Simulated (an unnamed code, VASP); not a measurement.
# BN in two plane-wave programs, part 2 of 2

Wanted: the spread between two codes on one cell, functional and k mesh. The cell is taken from a series of runs on this material, whose earlier steps may have relaxed, scaled, displaced or heated it; both programs get it as it stands.

VASP 6.6.1 and the unnamed code.

So far: Set-up; VASP: relaxation of cell and atoms, LDA; the unnamed code: relaxation of cell and atoms, LDA; Comparison.

## (5) VASP: zone-centre phonons, LDA, pair 2

Level of this step: LDA; plane waves and PAW (B, N) (VASP).

Second derivatives magnify differences that forces hide, and they need a tight electronic threshold.

INCAR

```
SYSTEM = BN
PREC = Accurate
ENCUT = 600
EDIFF = 1E-08
NELM = 120
ISMEAR = 0
SIGMA = 0.01
LREAL = .FALSE.
ALGO = Normal
GGA = CA
NBANDS = 10
LORBIT = 11
LWAVE = .FALSE.
LCHARG = .FALSE.
ISIF = 2
IBRION = 8
LASPH = .TRUE.
GGA_COMPAT = .FALSE.
EFERMI = MIDGAP
```

POSCAR

```
BN
1.0
    1.2439871425      0.7182163116      3.2252067354
   -1.2439871425      0.7182163116      3.2252067354
    0.0000000000     -1.4364326232      3.2252067354
B N
1 1
Direct
    0.9997380629      0.9997380629      0.9997380629
    0.3326949371      0.3326949371      0.3326949371
```

KPOINTS

```
Automatic mesh
0
Gamma
9 9 9
0 0 0
```

Potentials, in the order of the species: B and N (LDA family, release 64).

On the command line:

```console
$ mpirun -np 1 vasp_std
```

Numbers of over 12 decimals in the logs are rounded to 6 here.

The program printed:

```text
[... set-up lines as in an earlier step ...]
 entering main loop
       N       E                     dE             d eps       ncg     rms          rms(c)
DAV:   1     0.124412115807E+02    0.12441E+02   -0.51400E+03  1732   0.844E+02
DAV:   2    -0.206539263008E+02   -0.33095E+02   -0.32264E+02  2048   0.164E+02
DAV:   3    -0.213212055841E+02   -0.66728E+00   -0.66622E+00  2068   0.219E+01
DAV:   4    -0.213229009781E+02   -0.16954E-02   -0.16953E-02  1952   0.128E+00
[...]
DAV:  11    -0.192939444224E+02   -0.24408E-05   -0.55764E-06  1942   0.172E-02    0.133E-02
DAV:  12    -0.192939441944E+02    0.22807E-06   -0.18630E-06  1866   0.914E-03    0.432E-04
DAV:  13    -0.192939441993E+02   -0.48877E-08   -0.38618E-08  1926   0.195E-03
   1 F= -.19293944E+02 E0= -.19293944E+02  d E =0.000000E+00
 Linear response reoptimize wavefunctions to high precision
DAV:   1    -0.192939441996E+02   -0.33015E-09   -0.78163E-10  1916   0.245E-04
DAV:   2    -0.192939441996E+02   -0.11028E-10   -0.46793E-12   934   0.225E-05
 Linear response DOF=           4
 Linear response progress:
[...]
RMM:   8    -0.233102064905E+00   -0.56976E-06   -0.90435E-09 12749   0.775E-05    0.320E-05
RMM:   9    -0.233101959089E+00    0.10582E-06   -0.94640E-09 13129   0.337E-05    0.282E-06
RMM:  10    -0.233101957286E+00    0.18028E-08   -0.19656E-08 12056   0.104E-05    0.771E-07
 first order change of Fermi-energy   0.12096E-03
 force on displaced ion       2 direction 1 : -43.105   0.020  -0.000
 Linear response progress:
  Degree of freedom:   4/  4
       N       E                     dE             d eps       ncg     rms          rms(c)
RMM:   1    -0.240039375783E+00   -0.24004E+00    0.15033E-01  3119   0.312E+00
RMM:   2    -0.240606873144E+00   -0.56750E-03   -0.79081E-04  2654   0.255E-01    0.195E-01
RMM:   3    -0.241057481401E+00   -0.45061E-03   -0.84577E-04  2587   0.194E-01    0.883E-02
RMM:   4    -0.242278213435E+00   -0.12207E-02   -0.50264E-04  2593   0.150E-01    0.116E-02
[...]
RMM:   8    -0.242270765098E+00   -0.44024E-06   -0.23111E-10  2694   0.554E-05    0.237E-05
RMM:   9    -0.242270630346E+00    0.13475E-06   -0.20336E-10  2728   0.273E-05    0.146E-06
RMM:  10    -0.242270639979E+00   -0.96335E-08   -0.19099E-10  2622   0.756E-06    0.755E-07
 first order change of Fermi-energy  -0.72420E+00
 force on displaced ion       2 direction 3 :   0.000   0.000 -12.879
 Linear response finished
```

From OUTCAR (step 5):

```text
  Total        0.0921596      0.0921596     -0.0257669      0.0000000      0.0000000     -0.0000000
  in kB        8.5402667      8.5402667     -2.3877675      0.0000000      0.0000000     -0.0000000
  external PRESSURE =       4.8975886 kB  Pullay stress =       0.0000000 kB

 POSITION                                       TOTAL-FORCE (eV/Angst)
 -----------------------------------------------------------------------------------
      0.00000      0.00000      9.67309         0.000000     -0.000000      0.000690
      0.00000      0.00000      3.21903         0.000000      0.000000     -0.000690
 -----------------------------------------------------------------------------------
    total drift:                               -0.000000      0.000000      0.000019

[... 1 part as in an earlier step ...]

[... 1 further part left out ...]
```

## (6) the unnamed code: zone-centre phonons, LDA, pair 2

The same cell, functional (in two slightly different forms) and mesh now go to the unnamed code, which takes its cutoff from its data sets.

The cell is taken from a series of runs on this material, whose earlier steps may have relaxed, scaled, displaced or heated it; both programs get it as it stands.

input.yaml

```yaml
crystal:
  lattice:
    - [1.2439871425, 0.7182163116, 3.2252067354]
    - [-1.2439871425, 0.7182163116, 3.2252067354]
    - [0.0, -1.4364326232, 3.2252067354]
  atoms:
    - { symbol: B, position: [0.9997380629, 0.9997380629, 0.9997380629] }
    - { symbol: "N", position: [0.3326949371, 0.3326949371, 0.3326949371] }
kpoints:
  mp_grid: { grid: [9, 9, 9] }
hamiltonian:
  xc: lda
  pseudopotentials: { kind: paw, paw: { folder: soft_1 }, xc_functional: pbe }
scf:
  occupations: { method: fixed }
output:
  eigenvalues: true
phonons:
  method: fd
  supercell: [1, 1, 1]
  amplitude: 0.01
```

On the command line:

```console
$ dft run input.yaml --threads 4 --pin off --max-ram 7168MiB --backend cpu --events-out ev --progress --plain --runs-dir out
```

The program printed:

```text
[...]
Crystal: 2 atoms, lattice volume = 17.289 Å³
Basis set: ecut = 420 eV, 311 PW (Γ)
Bands: 8, of which v1, the nominal top of the filled ones, is band 4 counted from 1 (3 counted from 0)
Symmetry: 6 space group operations
k-points: 85 of 729 (time reversal used)
[...]
largest difference from the sums on the solved wave vectors: F 1.28e-1 eV, S 3.88e-4 and C_V 2.55e-4 eV/K
  zero-point energy: 0.292067 eV/cell   skipped modes (ω ≤ 0): 45, of them read as no rigid motion or as one in doubt: 42 (3.444e-3 modes/cell left out, lowest 0.00 cm⁻¹)   left out of the sums: 5.95e-4 of the cell's modes: C_V's classical limit lies that fraction below 3 k_B per atom; for a crystal, a wire or a layer, F and S can be off by more, and a phonons.interpolated_qmesh denser along its periods is the remedy for the sampling
[key lines of the parts left out:]
SCF converged after 8 iterations
Free energy (F): -526.353032 eV
Fermi energy:    4.834139 eV
```

Elapsed: 4.2 s, on 4 threads of Arm Neoverse V1, shared host; peak memory 0.32 GiB.

## (7) Comparison

Compared:

| quantity | unnamed code | VASP | difference |
| --- | --- | --- | --- |
| optical mode 1 (cm⁻¹) | 758.6 | 757.7 | +0.12 % |
| optical mode 2 to 3 (cm⁻¹) | 1387.8 | 1386.3 | +0.11 % |

Modes are paired by rising frequency, not by their patterns, so a pair may set unlike modes beside each other; they are those without the splitting of longitudinal modes.

## (8) VASP: zone-centre phonons, LDA, pair 3

Second derivatives magnify differences that forces hide, and they need a tight electronic threshold.

INCAR is that of step 5.

POSCAR is that of step 5.

KPOINTS is that of step 5.

On the command line:

```console
$ mpirun -np 1 vasp_std
```

The program printed:

```text
[... set-up lines as in an earlier step ...]
 entering main loop
       N       E                     dE             d eps       ncg     rms          rms(c)
[... 13 cycles as in an earlier step ...]
   1 F= -.19293944E+02 E0= -.19293944E+02  d E =0.000000E+00
 Linear response reoptimize wavefunctions to high precision
[... 2 cycles as in an earlier step ...]
 Linear response DOF=           4
 Linear response progress:
  Degree of freedom:   1/  4
       N       E                     dE             d eps       ncg     rms          rms(c)
[... 11 cycles as in an earlier step ...]
 first order change of Fermi-energy  -0.99183E-04
 force on displaced ion       1 direction 1 : -43.106   0.006  -0.000
 Linear response progress:
  Degree of freedom:   2/  4
       N       E                     dE             d eps       ncg     rms          rms(c)
[... 10 cycles as in an earlier step ...]
 first order change of Fermi-energy   0.72580E+00
 force on displaced ion       1 direction 3 :   0.000  -0.000 -12.879
 Linear response progress:
  Degree of freedom:   3/  4
       N       E                     dE             d eps       ncg     rms          rms(c)
[... 10 cycles as in an earlier step ...]
 first order change of Fermi-energy   0.12096E-03
 force on displaced ion       2 direction 1 : -43.105   0.020  -0.000
 Linear response progress:
  Degree of freedom:   4/  4
       N       E                     dE             d eps       ncg     rms          rms(c)
[... 10 cycles as in an earlier step ...]
 first order change of Fermi-energy  -0.72420E+00
 force on displaced ion       2 direction 3 :   0.000   0.000 -12.879
 Linear response finished
```

OUTCAR, selected parts (step 8):

```text
[... 4 parts as in an earlier step ...]
```

## (9) the unnamed code: zone-centre phonons, LDA, pair 3

The same cell, functional (in two slightly different forms) and mesh now go to the unnamed code.

The cell is taken from a series of runs on this material, whose earlier steps may have relaxed, scaled, displaced or heated it; both programs get it as it stands.

Edit input.yaml of step 6 so:

```diff
@@ -18,4 +18,4 @@
 phonons:
-  method: fd
-  supercell: [1, 1, 1]
-  amplitude: 0.01
+  method: dfpt
+basis:
+  ecutwfc: 340
```

On the command line:

```console
$ dft run input.yaml --threads 4 --pin off --max-ram 7168MiB --backend cpu --events-out ev --progress --plain --runs-dir out
```

The program printed:

```text
Warning: basis.ecutwfc = 340 eV is below the records' recommended 420 eV, and the density's cutoff is lower with it unless basis.ecutrho_ratio is high enough to keep the records' density cutoff: compare with a run at a higher cutoff
[...]
Crystal: 2 atoms, lattice volume = 17.289 Å³
Basis set: ecut = 340 eV, 255 PW (Γ), exchange–correlation on 48×48×48 points (8 copies of the dense FFT grid, shifted against one another)
[...]
k mesh reduced under 2 symmetry operations, with k and −k counted as one. Each operation leaves every solved perturbation unchanged. A smaller set is not used because it would not reduce the number of displacements times k-points to solve
  ASR residual: 4.104e-5 → 0.000e0 eV/Å²; symmetrization residual: 2.986e-7 eV/Å²
  ASR residual per site (eV/Å²): 2.11e-5 4.10e-5
  Γ frequencies (cm⁻¹): 0.00 0.00 0.00 757.34 1393.93 1393.93
  non-analytic LO–TO correction: not included (Born effective charges unavailable; polar crystals: no LO–TO splitting at Γ)
[key lines of the parts left out:]
SCF converged after 9 iterations
Free energy (F): -526.279107 eV
Fermi energy:    4.837342 eV
```

Run time: 3.5 s. Hardware: 4 threads of Arm Neoverse V1, shared host; peak memory 0.33 GiB.

## (10) Comparison

What differs besides the data sets and the points named for the pairs above, as far as they apply: the cutoff is 340 eV in the unnamed code and 600 eV in VASP; the unnamed code's log warns that its cutoff lies below the recommended one. Total energies have different zeros and are not compared.

Both answers:

| quantity | unnamed code | VASP | difference |
| --- | --- | --- | --- |
| optical mode 1 (cm⁻¹) | 757.3 | 757.7 | -0.05 % |
| optical mode 2 to 3 (cm⁻¹) | 1393.9 | 1386.3 | +0.55 % |

Modes are paired by rising frequency, not by their patterns, so a pair may set unlike modes beside each other; they are those without the splitting of longitudinal modes.

## (11) Results

- difference in edge a after relaxation, in the typed setting (relaxation of cell and atoms, LDA): 0.46 %
- r.m.s. difference of the optical zone-centre modes, each program's sorted by frequency (zone-centre phonons, LDA, pair 2): 1.3 cm⁻¹
- r.m.s. difference of the optical zone-centre modes, each program's sorted by frequency (zone-centre phonons, LDA, pair 3): 6.2 cm⁻¹
- difference in optical mode 2 to 3 (zone-centre phonons, LDA, pair 3): +0.6 %

What this shows: The difference in edge a after relaxation, in the typed setting is 0.46 % (relaxation of cell and atoms, LDA), within the 1.2 % picked in this series as the mark of a large difference, as far as the stopping tolerances let one tell. Among the rows given in per cent, the largest difference of the zone-centre phonons, LDA, pair 3 pair is in optical mode 2 to 3, +0.6 %. Pairs 2 and 3 hold one cell, so they aren't independent. Such differences can come from data sets, numerical settings and the points named under the comparisons, not from the functional's error against experiment.

[Lines on the potential files, build, host, timing and source positions are cut from VASP's logs without a mark.]

[Logs are printed without paths, hosts, clocks, repeated set-up lines and the standing remarks that a program may print on its own settings, such as how far it seeks lower states.]

[Hosts, paths, dates, database ids (printed as entryN), source tags and the programs' standing remarks are cut or masked in the printed files.]

[VASP runs that did not converge can be left out without a line of their own.]
